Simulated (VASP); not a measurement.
A run of VASP 6.6.1 is set up as follows.

Contents of INCAR:

```
ALGO = Normal ; EDIFF = 1E-6
ENCUT = 520 ; GGA = PS
ISIF = 2 ; ISMEAR = 0
ISPIN = 2 ; LASPH = True
LCHARG = False ; LMAXMIX = 4
LORBIT = 11 ; LREAL = False
LWAVE = False ; MAGMOM = 4.67 0 0 0 0
NBANDS = 36 ; NELM = 150
PREC = Accurate ; SIGMA = 0.02
```

The input KPOINTS:

```
k-points
0
Gamma
  6 6 6
```

Contents of POSCAR:

```
MnTlCl3
1.0
    4.8488328926      0.0000000000      0.0000000000
    0.0000000000      4.8488328926      0.0000000000
    0.0000000000      0.0000000000      4.8488328926
Mn Tl Cl
1 1 3
Direct
    0.5000000000      0.5000000000      0.5000000000
    0.0000000000      0.0000000000      0.0000000000
    0.0000000000      0.5000000000      0.5000000000
    0.5000000000      0.5000000000      0.0000000000
    0.5000000000      0.0000000000      0.5000000000
```

Potentials or basis: VASP PAW PBE potentials, release 64 (Mn_pv, Tl_d, Cl).

The run is started by

```console
$ cat potpaw_PBE.64/Mn_pv/POTCAR potpaw_PBE.64/Tl_d/POTCAR potpaw_PBE.64/Cl/POTCAR > POTCAR
$ mpirun -np 1 vasp_std > vasp.out
```

(1) Predict the net moment.

(2) Predict the band gap on the k mesh.

Answers

(1) 5.00 μB per cell.

(2) 0.30 eV (least direct gap 1.17 eV).

Caveat: spin-orbit coupling is left out, which moves the levels of the heavy elements; a cell with one magnetic atom can't hold antiferromagnetic order, which such compounds often take.

Time and hardware: the PBEsol single point behind this (5 atoms in its input) took 3.6 min on one MPI rank of Intel Xeon 8259CL. The host was shared with other jobs, which can slow a run.
